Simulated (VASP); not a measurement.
LiNdO3, 5 atoms in the cell. The structure is cubic, space group Pm-3m (No. 221). Conventional cell: a = 3.772 Å, b = 3.772 Å, c = 3.772 Å, α = 90.00°, β = 90.00°, γ = 90.00°. Nd (site symmetry m-3m) is surrounded by 12 O at 2.67 Å. O (site symmetry 4/mmm) is surrounded by 2 Li at 1.89 Å. Li (site symmetry m-3m) is surrounded by 6 O at 1.89 Å. The cell comes from a database or a generator and needn't be the stable form of this composition.

```yaml
Program: VASP 6.6.1
Task: band structure
Functional: RPBE
Dispersion: D3(BJ)
Potentials_or_basis: VASP PAW PBE potentials, release 64 (Nd, O_h, Li_sv)
Cutoff: 900 eV
k_mesh: 7 × 7 × 7
Occupations: gaussian, width 0.05 eV
Spin: collinear spin, random start
Starting_moments: "[2.32, 0.0, 0.0, 0.0, 0.0] μB"
Hubbard_terms: Nd f U = 6 eV
Further_INCAR_settings: ALGO = Normal; EDIFF = 1e-06; NBANDS = 30
```

Potentials or basis: VASP PAW PBE potentials, release 64 (Nd, O_h, Li_sv).

Launch:

```bash
$ cat potpaw_PBE.64/Nd/POTCAR potpaw_PBE.64/O_h/POTCAR potpaw_PBE.64/Li_sv/POTCAR > POTCAR
$ cp INCAR.step1 INCAR
$ cp KPOINTS.step1 KPOINTS
$ mpirun -np 1 vasp_std > vasp.out
$ cp INCAR.step2 INCAR
$ cp KPOINTS.step2 KPOINTS
$ mpirun -np 1 vasp_std > vasp.out
```

Hardware: 1 thread of Intel(R) Xeon(R) Platinum 8259CL CPU @ 2.50GHz (Skylake/Cascade Lake) (shared host).

Estimate the wall time of this run.

Wall time 22 min on 1 thread of Intel(R) Xeon(R) Platinum 8259CL CPU @ 2.50GHz (Skylake/Cascade Lake), on a shared host, peak memory 0.66 GiB. Counts: scf iterations 11, k points 90.
